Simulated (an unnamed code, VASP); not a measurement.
**BaTe in two plane-wave programs**

One calculation is typed for both programs; each brings its own data sets. How far apart do they land? The cell is taken from a series of runs on this material, whose earlier steps may have relaxed, scaled, displaced or heated it; both programs get it as it stands.

Calculated with the unnamed code; plane waves, with VASP 6.6.1 beside it; PBE.

## Step 1: The structure

It takes space group Pm-3m (No. 221, cubic). Conventional cell: a = 4.262 Å, b = 4.262 Å, c = 4.262 Å, α = 90.00°, β = 90.00°, γ = 90.00°. Nearest to Ba lie 8 Te at 3.69 Å. Te has 8 Ba at 3.69 Å nearest. Farther neighbours and most contacts between anions are not listed.

## Step 2: unnamed code: relaxation of cell and atoms, PBE

The unnamed code runs on its default PAW (the set named soft_2) files.

The relaxed volume is the usual yardstick between codes: in a stiff, nearly cubic crystal its relative difference is about their pressure difference at one cell divided by the bulk modulus.

input.yaml reads:

```yaml
crystal:
  lattice:
    - [4.262466, 0.0, 0.0]
    - [0.0, 4.262466, 0.0]
    - [0.0, 0.0, 4.262466]
  atoms:
    - { symbol: Ba, position: [0.0, 0.0, 0.0] }
    - { symbol: Te, position: [0.5, 0.5, 0.5] }
kpoints:
  mp_grid: { grid: [6, 6, 6] }
scf:
  occupations: { method: fixed }
hamiltonian:
  xc: pbe
relax:
  f_tol: 0.015
  max_steps: 80
  cell: {}
output:
  forces: true
```

Started as:

```
dft run input.yaml --threads 2 --pin off --max-ram 4096MiB --backend cpu --events-out ev --progress --plain --runs-dir out
```

Numbers of over 12 decimals in the logs are rounded to 6 here.

The program printed:

```text
Engine: dft, x86_64-unknown-linux-gnu
Pseudopotentials: kind: paw
Pseudopotential: Ba, paw, valence charge 10, recommended cutoff 420 eV (normal), Ba.paw
Pseudopotential: Te, paw, valence charge 16, recommended cutoff 420 eV (normal), Te.paw
Functional definition: PBE
  parameter kappa = 0.804
  parameter beta = 0.066725
  exchange = pbe_x(kappa = kappa, mu = beta*pi^2/3)
  correlation = pbe_c(beta = beta)
Crystal: 2 atoms, lattice volume = 77.443 Å³
Basis set: ecut = 420 eV, 1503 PW (Γ), exchange–correlation on 60×60×60 points (8 copies of the dense FFT grid, shifted against one another)
Bands: 17, of which v1, the nominal top of the filled ones, is band 13 counted from 1 (12 counted from 0)
Symmetry: 48 space group operations
Space group: Pm-3m (ITA 221), of the structure as read, at distance tolerance 4.3e-5 Å
k-points: 20 of 216
Non-local potential: Ba, projectors of the file, l = 0: 3, l = 1: 2, l = 2: 2, l = 3: 2
Non-local potential: Te, projectors of the file, l = 0: 2, l = 1: 2, l = 2: 2, l = 3: 2
PAW form: soft (Blöchl's): semilocal exchange-correlation on the pseudo side does not see the compensation charge
PAW one-centre angular grid: Ba, 194 points (default); XC on 64 Gauss nodes
PAW one-centre angular grid: Te, 590 points (default); XC on 64 Gauss nodes
Initial density: superposition of atomic densities (neutral atoms: chi_scale 0, normalization atom), corrected by the library's trained network
Initial wavefunctions: pseudopotential atomic-orbital guess
Functional: x = pbe(κ = 0.804, μ = 0.219515), c = pbe(β = 0.066725)
SCF iter   1: F=—  HF=-12932.803653 eV  |F-HF|=—  |Δ(HF+E_count)|=         —  Δρ=1.14e-3  dr2=8.02e-4  ethr=1.77e-3  ⟨swp⟩=5.9  Hψ=1663  notcnv=0  defer=30
preconditioner: auto → Resta (q_TF=auto, 2.275 Å⁻¹)  ε∞=3.0  [insulator: Δε(μ)=0.896 eV  Ē_g=11.051 eV  n_scr=18 (ndim 8)  ℏωp=15.8 eV  f_vac=0.000  ε∞_Penn≈3.0]
SCF iter   2: F=—  HF=-12932.805134 eV  |F-HF|=—  |Δ(HF+E_count)|=   1.48e-3  Δρ=6.90e-4  dr2=2.65e-4  ethr=3.08e-6  ⟨swp⟩=2.5  Hψ=814  notcnv=0  defer=37
SCF iter   3: F=—  HF=-12932.805786 eV  |F-HF|=—  |Δ(HF+E_count)|=   6.52e-4  Δρ=3.38e-4  dr2=6.59e-5  ethr=1.02e-6  ⟨swp⟩=2.1  Hψ=476  notcnv=0  defer=36
SCF iter   4: F=—  HF=-12932.805989 eV  |F-HF|=—  |Δ(HF+E_count)|=   2.03e-4  Δρ=4.10e-5  dr2=1.10e-6  ethr=2.54e-7  ⟨swp⟩=2.1  Hψ=529  notcnv=0  defer=36
iter 5 did not close the SCF: its close was put off for the readings that it lacked (scf_convergence_deferred on its scf_iter line)
SCF iter   5: F=-12932.805990 eV  HF=-12932.805990 eV  |F-HF|=3.00e-8  |Δ(HF+E_count)|=   8.78e-7  Δρ=7.98e-6  dr2=3.95e-8  ethr=4.24e-9  ⟨swp⟩=2.9  Hψ=585  notcnv=0  defer=36
SCF iter   6: F=-12932.805990 eV  HF=-12932.805990 eV  |F-HF|=1.22e-9  |Δ(HF+E_count)|=   4.12e-8  Δρ=1.04e-6  dr2=5.69e-10  ethr=1.52e-10  ⟨swp⟩=3.0  Hψ=1361  notcnv=0
SCF 1 converged in 6 iterations: F = -12932.805990 eV  dr2 = 5.69e-10
  greatest PAW one-centre occupation: 0.998 electrons in one spin orbital (limit 2), on the Te atom at site 1 (counted from 0), in its partial waves of l = 2
relax step   1: F+E_penalty+E_count = -12932.80598978 eV  Δ(F+E_penalty+E_count) = +0.000e0 eV  max|allowed force component| = 2.643e-29 eV/Å  Δτ_max = 0.0000 Å  P = -0.387 GPa  Ω = 77.443 Å³  (6 SCF iters, dr2 threshold 1.00e-7 eV, accepted)
[...]
relax step   2: F+E_penalty+E_count = -12932.80717425 eV  Δ(F+E_penalty+E_count) = -1.184e-3 eV  max|allowed force component| = 2.104e-30 eV/Å  Δτ_max = 0.0000 Å  P = -0.071 GPa  Ω = 76.655 Å³  energy of the carried Pulay correction = +4.858e-5 eV  (4 SCF iters, dr2 threshold 2.00e-7 eV, accepted)
[...]
relax step   3: F+E_penalty+E_count = -12932.80722403 eV  Δ(F+E_penalty+E_count) = -4.978e-5 eV  max|allowed force component| = 1.150e-29 eV/Å  Δτ_max = 0.0000 Å  P = +0.001 GPa  Ω = 76.479 Å³  energy of the carried Pulay correction = +5.949e-5 eV  (4 SCF iters, dr2 threshold 1.27e-8 eV, accepted)
[...]
relax step   4: F+E_penalty+E_count = -12932.80716588 eV  Δ(F+E_penalty+E_count) = +5.815e-5 eV  max|allowed force component| = 8.677e-30 eV/Å  Δτ_max = 0.0000 Å  P = +0.001 GPa  Ω = 76.479 Å³  stress off target by 1.13e-3 GPa  SCF on the basis re-selected at this cell (its energy is not comparable with the rows above)  (5 SCF iters)
basis re-selected at this cell: Δ(F+E_penalty+E_count) = +5.815e-5 eV, ΔP = -0.000 GPa vs the last step (what re-selecting the basis moved, of the pressure what is left beyond the Pulay correction that the steps carried, after the strain that the cell walked since its last selection, with what the two solves' SCF thresholds leave and, on support functions, any second-order correction that the steps lacked; it is no m [...]
SCF converged after 5 iterations
Free energy (F): -12932.807166 eV
Harris-Foulkes:  -12932.807166 eV  (|F-HF|=0.00e0)
Internal energy: -12932.807166 eV  (E = F + TS)
E sigma→0 (E₀):  -12932.807166 eV
Fermi energy:    8.511608 eV
--- Per-component energies (eV) ---
  E_band       = -298.239769
  E_kinetic    = 349.361861
  E_local      = -1660.392698  (includes V_loc(G=0)·N_el)
  E_nonlocal   = -253.030793
  E_hartree    = 961.838712
  E_xc         = -293.290062
  E_vxc        = -241.036180  (∫ρ·V_xc dr)
  E_paw        = -9888.735030  (= ΣΔE_a)
  E_vpaw       = -416.819201  (= ΣTr[D̂ρ^β])
  E_aug_tail   = -0.000184  (compensation charges beyond the density's cutoff)
  E_ewald      = -2148.558971
  E_smearing   = -0.000000  (= −TS)
  E_closure    = 0.000000  (closes the sum)
  Σ components = -12932.807166   (vs F -12932.807166, Δ=0.00e0)
--- Forces (eV/Å), atoms counted from 1 ---
  atom   1  Ba     0.00000000     0.00000000    -0.00000000
  atom   2  Te    -0.00000000    -0.00000000     0.00000000
  max |Σ_I F_I| component: 1.63e-29 eV/Å
--- Stress (GPa, compression-positive) ---
        0.001127      -0.000000       0.000000
       -0.000000       0.001127       0.000000
        0.000000       0.000000       0.001127
  P = ⅓ Tr σ = 0.0011 GPa (0.011 kbar)
--- Relaxed structure (3 steps of the walk, 3 accepted, 1 SCFs on fresh bases) ---
  F+E_penalty+E_count = -12932.80716588 eV   max|allowed force component| = 8.677e-30 eV/Å   (the final SCF, on the basis selected at the relaxed cell)
  cell:  # Å, volume = 76.4790 Å³
    - [4.244704, 0, 0]
    - [0, 4.244704, 0]
    - [0, 0, 4.244704]
  atoms:
    - { symbol: Ba, position: [0, 0, 0] }
    - { symbol: Te, position: [0.500000, 0.500000, 0.500000] }
```

It took 1.3 s on 2 threads of AMD EPYC 9R45 (Zen 5), shared host; peak memory 0.42 GiB.

## Step 3: VASP: relaxation of cell and atoms, PBE

The same cell, functional and mesh now go to VASP, with its own data sets.

Lines of VASP's logs that name or quote its potential files are left out.

INCAR reads:

```
SYSTEM = BaTe
PREC = Accurate
ENCUT = 500
EDIFF = 1E-07
NELM = 120
ISMEAR = 0
SIGMA = 0.01
LREAL = .FALSE.
ALGO = Normal
GGA = PE
NBANDS = 14
LORBIT = 11
LWAVE = .FALSE.
LCHARG = .FALSE.
ISIF = 3
IBRION = 2
NSW = 80
EDIFFG = -0.005
LASPH = .TRUE.
GGA_COMPAT = .FALSE.
NELMIN = 4
EFERMI = MIDGAP
```

POSCAR reads:

```
BaTe
1.0
    4.2624660000      0.0000000000      0.0000000000
    0.0000000000      4.2624660000      0.0000000000
    0.0000000000      0.0000000000      4.2624660000
Ba Te
1 1
Direct
    0.0000000000      0.0000000000      0.0000000000
    0.5000000000      0.5000000000      0.5000000000
```

KPOINTS reads:

```
Automatic mesh
0
Gamma
6 6 6
0 0 0
```

Potentials, in the order of the species: Ba_sv and Te (PBE family, release 64).

Started as:

```
mpirun -np 1 vasp_std
```

The program printed:

```text
[banner, memory and clock lines left out]
running    1 mpi-ranks, on    1 nodes
 distrk:  each k-point on    1 cores,    1 groups
 distr:  one band on    1 cores,    1 groups

 POSCAR found type information on POSCAR BaTe
 POSCAR found :  2 types and       2 ions
 LDA part: xc-table for (Slater+PW92), standard interpolation
 POSCAR, INCAR and KPOINTS ok, starting setup
 FFT: planning ... GRIDC
 FFT: planning ... GRID_SOFT
 FFT: planning ... GRID
 WAVECAR not read
 entering main loop
       N       E                     dE             d eps       ncg     rms          rms(c)
DAV:   1     0.852196786686E+02    0.85220E+02   -0.63478E+03   560   0.937E+02
DAV:   2    -0.335946194183E+01   -0.88579E+02   -0.80849E+02   752   0.165E+02
DAV:   3    -0.826689416686E+01   -0.49074E+01   -0.48494E+01   774   0.426E+01
DAV:   4    -0.839023366795E+01   -0.12334E+00   -0.12329E+00   704   0.684E+00
DAV:   5    -0.839247828764E+01   -0.22446E-02   -0.22445E-02   788   0.821E-01    0.361E+00
DAV:   6    -0.828743706589E+01    0.10504E+00   -0.10914E-01   680   0.197E+00    0.232E+00
DAV:   7    -0.828412702480E+01    0.33100E-02   -0.10355E-01   724   0.205E+00    0.747E-01
DAV:   8    -0.828826103989E+01   -0.41340E-02   -0.19312E-02   596   0.855E-01    0.190E-01
DAV:   9    -0.828835962990E+01   -0.98590E-04   -0.94542E-04   742   0.198E-01    0.822E-02
DAV:  10    -0.828852801996E+01   -0.16839E-03   -0.39584E-04   602   0.152E-01    0.214E-02
DAV:  11    -0.828853658854E+01   -0.85686E-05   -0.38509E-05   740   0.389E-02    0.274E-02
DAV:  12    -0.828853195560E+01    0.46329E-05   -0.49316E-06   668   0.168E-02    0.159E-02
DAV:  13    -0.828853275608E+01   -0.80048E-06   -0.38662E-06   640   0.115E-02    0.295E-03
DAV:  14    -0.828853277023E+01   -0.14155E-07   -0.35482E-07   710   0.272E-03
   1 F= -.82885328E+01 E0= -.82885328E+01  d E =-.828853E+01
 curvature:   0.00 expect dE= 0.000E+00 dE for cont linesearch  0.000E+00
 trial: gam= 0.00000 g(F)=  0.000E+00 g(S)=  0.611E-04 ort = 0.000E+00 (trialstep = 0.100E+01)
 search vector abs. value=  0.611E-04
 bond charge predicted
       N       E                     dE             d eps       ncg     rms          rms(c)
DAV:   1    -0.828885923342E+01   -0.32648E-03   -0.80629E-03   644   0.580E-01    0.822E-02
DAV:   2    -0.828863835675E+01    0.22088E-03   -0.41270E-04   638   0.147E-01    0.398E-02
DAV:   3    -0.828855801580E+01    0.80341E-04   -0.28600E-04   832   0.100E-01    0.140E-02
DAV:   4    -0.828855826168E+01   -0.24589E-06   -0.34317E-06   656   0.146E-02    0.970E-03
DAV:   5    -0.828855763232E+01    0.62936E-06   -0.15463E-06   840   0.756E-03    0.255E-03
DAV:   6    -0.828855739434E+01    0.23797E-06   -0.52988E-08   448   0.177E-03    0.115E-03
DAV:   7    -0.828855726995E+01    0.12439E-06   -0.31915E-08   334   0.166E-03    0.360E-04
DAV:   8    -0.828855723340E+01    0.36553E-07   -0.63453E-09   322   0.703E-04
   2 F= -.82885572E+01 E0= -.82885572E+01  d E =-.244632E-04
 trial-energy change:   -0.000024  1 .order   -0.000027   -0.000061    0.000008
 step:   0.8624(harm=  0.8837)  dis= 0.00000  next Energy=    -8.288558 (dE=-0.250E-04)
 reached required accuracy - stopping structural energy minimisation
```

Parts of OUTCAR (step 3):

```text
ion  position               nearest neighbor table
   1  0.000  0.000  0.000-   2 3.69   2 3.69   2 3.69   2 3.69   2 3.69   2 3.69   2 3.69   2 3.69

  LATTYP: Found a simple cubic cell.
 ALAT       =     4.2624660000

 Subroutine GETGRP returns: Found 48 space group operations
 (whereof 48 operations were pure point group operations)

The static configuration has the point symmetry O_h .

 Found     20 irreducible k-points:

   k-points           NKPTS =     20   k-points in BZ     NKDIM =     20   number of bands    NBANDS=     14

   dimension x,y,z NGX =    32 NGY =   32 NGZ =   32
   dimension x,y,z NGXF=    64 NGYF=   64 NGZF=   64

   ENCUT  =  500.0 eV  36.75 Ry    6.06 a.u.   7.77  7.77  7.77*2*pi/ulx,y,z

   NELECT =      16.0000    total number of electrons

 k-points in reciprocal lattice and weights: Automatic mesh
   0.00000000  0.00000000  0.00000000       0.005
   0.16666667  0.00000000  0.00000000       0.028
   0.33333333  0.00000000  0.00000000       0.028
   0.50000000  0.00000000  0.00000000       0.014
   0.16666667  0.16666667  0.00000000       0.056
   0.33333333  0.16666667  0.00000000       0.111
   0.50000000  0.16666667  0.00000000       0.056
   0.33333333  0.33333333  0.00000000       0.056
   0.50000000  0.33333333  0.00000000       0.056
[...]
0.50000000  0.50000000  0.33333333       0.028
   0.50000000  0.50000000  0.50000000       0.005

 average (electrostatic) potential at core
       1 -36.5202       2 -89.4247

 E-fermi :   4.1908

 k-point     1 :       0.0000    0.0000    0.0000
  band No.  band energies     occupation
    ...
      4      -9.3743      2.00000
      5      -6.5653      2.00000
      6       3.4194      2.00000
      7       3.4194      2.00000
      8       3.4194      2.00000
      9       4.5851      0.00000
     10       4.5851      0.00000
     11       6.1455      0.00000
     12       8.3209      0.00000
     13       8.3209      0.00000
    ...

 k-point     2 :       0.1667    0.0000    0.0000
  band No.  band energies     occupation
    ...
      4      -9.3620      2.00000
      5      -6.3798      2.00000
      6       2.2471      2.00000
      7       3.2941      2.00000
      8       3.2941      2.00000
      9       4.7379      0.00000
     10       5.4260      0.00000
     11       7.1638      0.00000
     12       8.4081      0.00000
     13       8.4319      0.00000
    ...

 k-point     3 :       0.3333    0.0000    0.0000
  band No.  band energies     occupation
    ...
      4      -9.3373      2.00000
      5      -6.0170      2.00000
      6       0.9405      2.00000
      7       3.0496      2.00000
      8       3.0496      2.00000
      9       5.1191      0.00000
     10       7.0263      0.00000
     11       8.5623      0.00000
     12       8.6023      0.00000
     13       8.8496      0.00000
    ...

  Total       -0.0038256     -0.0038256     -0.0038256      0.0000000      0.0000000      0.0000000
  in kB       -0.0789799     -0.0789799     -0.0789799      0.0000000      0.0000000      0.0000000
  external PRESSURE =      -0.0789799 kB  Pullay stress =       0.0000000 kB

  energy-cutoff  :      500.00
  volume of cell :       77.61
      direct lattice vectors                 reciprocal lattice vectors
     4.265453586 -0.000000000  0.000000000     0.234441655  0.000000000  0.000000000
    -0.000000000  4.265453586 -0.000000000     0.000000000  0.234441655  0.000000000
    -0.000000000 -0.000000000  4.265453586    -0.000000000  0.000000000  0.234441655

 POSITION                                       TOTAL-FORCE (eV/Angst)
 -----------------------------------------------------------------------------------
      0.00000      0.00000      0.00000         0.000000     -0.000000      0.000000
      2.13273      2.13273      2.13273        -0.000000      0.000000      0.000000
 -----------------------------------------------------------------------------------
    total drift:                                0.000000      0.000000     -0.000000

  FREE ENERGIE OF THE ION-ELECTRON SYSTEM (eV)
  ---------------------------------------------------
  free  energy   TOTEN  =        -8.2885572334 eV

  energy  without entropy=       -8.2885572334  energy(sigma->0) =       -8.28855723

 reached required accuracy - stopping structural energy minimisation

 total charge
# of ion       s       p       d       tot
------------------------------------------
    1        2.008   5.597   0.259   7.864
    2        1.345   2.091   0.006   3.442
--------------------------------------------------
tot          3.353   7.688   0.265  11.307

[... 3 further parts left out ...]
```

CONTCAR:

```
BaTe
   1.00000000000000
     4.2654535863779746   -0.0000000000000000    0.0000000000000000
    -0.0000000000000000    4.2654535863779746   -0.0000000000000000
    -0.0000000000000000   -0.0000000000000000    4.2654535863779746
  Ba              Te
     1     1
Direct
     0.0000000000000000    0.0000000000000000    0.0000000000000000
     0.5000000000000000    0.5000000000000000    0.5000000000000000
```

Harder data sets than Ba_sv exist (the GW ones), and pressures, volumes and forces can shift noticeably with them.

## Step 4: Differences

Known differences besides the potentials themselves: fixed occupations in the unnamed code, narrow Gaussian smearing in VASP; the data sets hold 26 valence electrons in the unnamed code (on its default PAW (the set named soft_2) files) and 16 in VASP; the cutoff is 420 eV in the unnamed code and 500 eV in VASP; the unnamed code adds a Pulay correction to the stress that steers its cell, VASP none. Total energies have different zeros and are not compared.

Both answers:

| quantity | unnamed code | VASP | difference |
| --- | --- | --- | --- |
| volume (Å³) | 76.48 | 77.61 | -1.45 % |
| edge a after relaxation, in the typed setting (Å) | 4.245 | 4.266 | -0.49 % |

## Step 5: What came out

```
difference in volume (relaxation of cell and atoms, PBE) : -1.5 %
```

The difference in volume is -1.5 % (relaxation of cell and atoms, PBE), beyond the 1.2 % picked in this series as the mark of a large difference, as far as the stopping tolerances let one tell. The data sets hold unlike numbers of valence electrons (26 in the unnamed code and 16 in VASP), so part of the differences may come from the potentials. What causes the difference of the relaxation of cell and atoms, PBE pair stays open here. Such differences can come from data sets, numerical settings and the points named under the comparisons, not from the functional's error against experiment.

[Lines on the potential files, build, host, timing and source positions are cut from VASP's logs without a mark.]

[Logs are printed without paths, hosts, clocks, repeated set-up lines and the standing remarks that a program may print on its own settings, such as how far it seeks lower states.]

[Hosts, paths, dates, database ids (printed as entryN), source tags and the programs' standing remarks are cut or masked in the printed files.]

[VASP runs that did not converge can be left out without a line of their own.]
